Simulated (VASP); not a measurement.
# Settings for CuO₂: self-consistent run

CuO₂, sheet, 6 atoms in the cell. SCAN; PAW potentials Cu, O (PBE set). VASP 6.6.1.

Wanted: energy within 1 meV/atom.

What the run is for: comparing ways to reach the ground state; Accuracy asked: standard.

POSCAR:
```
CuO2
1.0
    4.3434240000      0.0000000000      0.0000000000
    0.0000000000     -2.8252300000      0.0000000000
    0.0000000000      0.0000000000    -20.1376249198
Cu O
2 4
Direct
    0.0000000000      0.0000000000      0.4571773053
    0.5000000000      0.5000000000      0.5428226947
    0.5000000000      0.0000000000      0.4798324965
    0.5000000000      0.0000000000      0.6027336872
    0.0000000000      0.5000000000      0.5201675035
    0.0000000000      0.5000000000      0.3972663128
```

## Way to the ground state (with a PBE run first, the time holds both)

| Way to the ground state (with a PBE run first, the time holds both) | Energy less reference (meV/atom) | Time (s) |
|---|---|---|
| plain run (ALGO Normal) | no result | 663 |
| PBE orbitals, then all bands at once (ALGO All, ISEARCH 1) | 0.0 | 294 |
| PBE orbitals, then ALGO Normal | 0.0 | 182 |
| ALGO Fast | 0.0 | 882 |
| all bands at once from scratch | 0.0 | 312 |
| PBE orbitals, then damped steps (TIME 0.2) | 0.0 | 207 |
| PBE orbitals, then damped steps (TIME 0.5) | no result | 607 |
| linear mixing | 0.0 | 200 |
| slow linear mixing | 0.0 | 272 |
| more empty bands | no result | 1018 |
| kinetic-energy density not mixed (LMIXTAU F) | 0.0 | 185 |

Chosen: PBE orbitals, then ALGO Normal, the fastest of those that stay within the tolerance.

## The input

INCAR.step1:
```
ALGO     = Normal         # electronic algorithm
DIPOL    = 0.5 0.5 0.500
EDIFF    = 1E-5           # SCF threshold, eV
EFERMI   = MIDGAP       
ENCUT    = 580            # plane-wave cutoff, eV
GGA      = PE             # functional
GGA_COMPAT= F            
IDIPOL   = 3            
ISIF     = 0              # what is computed and relaxed
ISMEAR   = 0              # smearing method
KPAR     = 2            
LASPH    = T              # aspherical terms in the spheres
LCHARG   = T              # write CHGCAR
LDIPOL   = T            
LREAL    = F              # projectors in reciprocal space
LWAVE    = T              # write WAVECAR
NELM     = 100            # most SCF steps
NELMDL   = -8           
PREC     = Accurate       # precision mode
SIGMA    = 0.03           # smearing width, eV
```

INCAR.step2, as INCAR.step1 but for:
```
- EDIFF = 1E-5
- GGA = PE
- LCHARG = T
- LWAVE = T
+ EDIFF = 1E-6
+ ISTART = 1
+ LCHARG = F
+ LMIXTAU = T
+ LWAVE = F
+ METAGGA = SCAN
```

KPOINTS:
```
k-points
0
Gamma
  4 6 1
```

Commands (each step's output is kept before the next begins):
```
cat potpaw_PBE.64/Cu/POTCAR potpaw_PBE.64/O/POTCAR > POTCAR
cp INCAR.step1 INCAR
mpirun -np 2 vasp_std > vasp.out
cp INCAR.step2 INCAR
mpirun -np 2 vasp_std > vasp.out
```

The chosen input took VASP 6.6.1 182 s on 2 cores (AMD EPYC 9R45 (Zen 5)), a shared host.
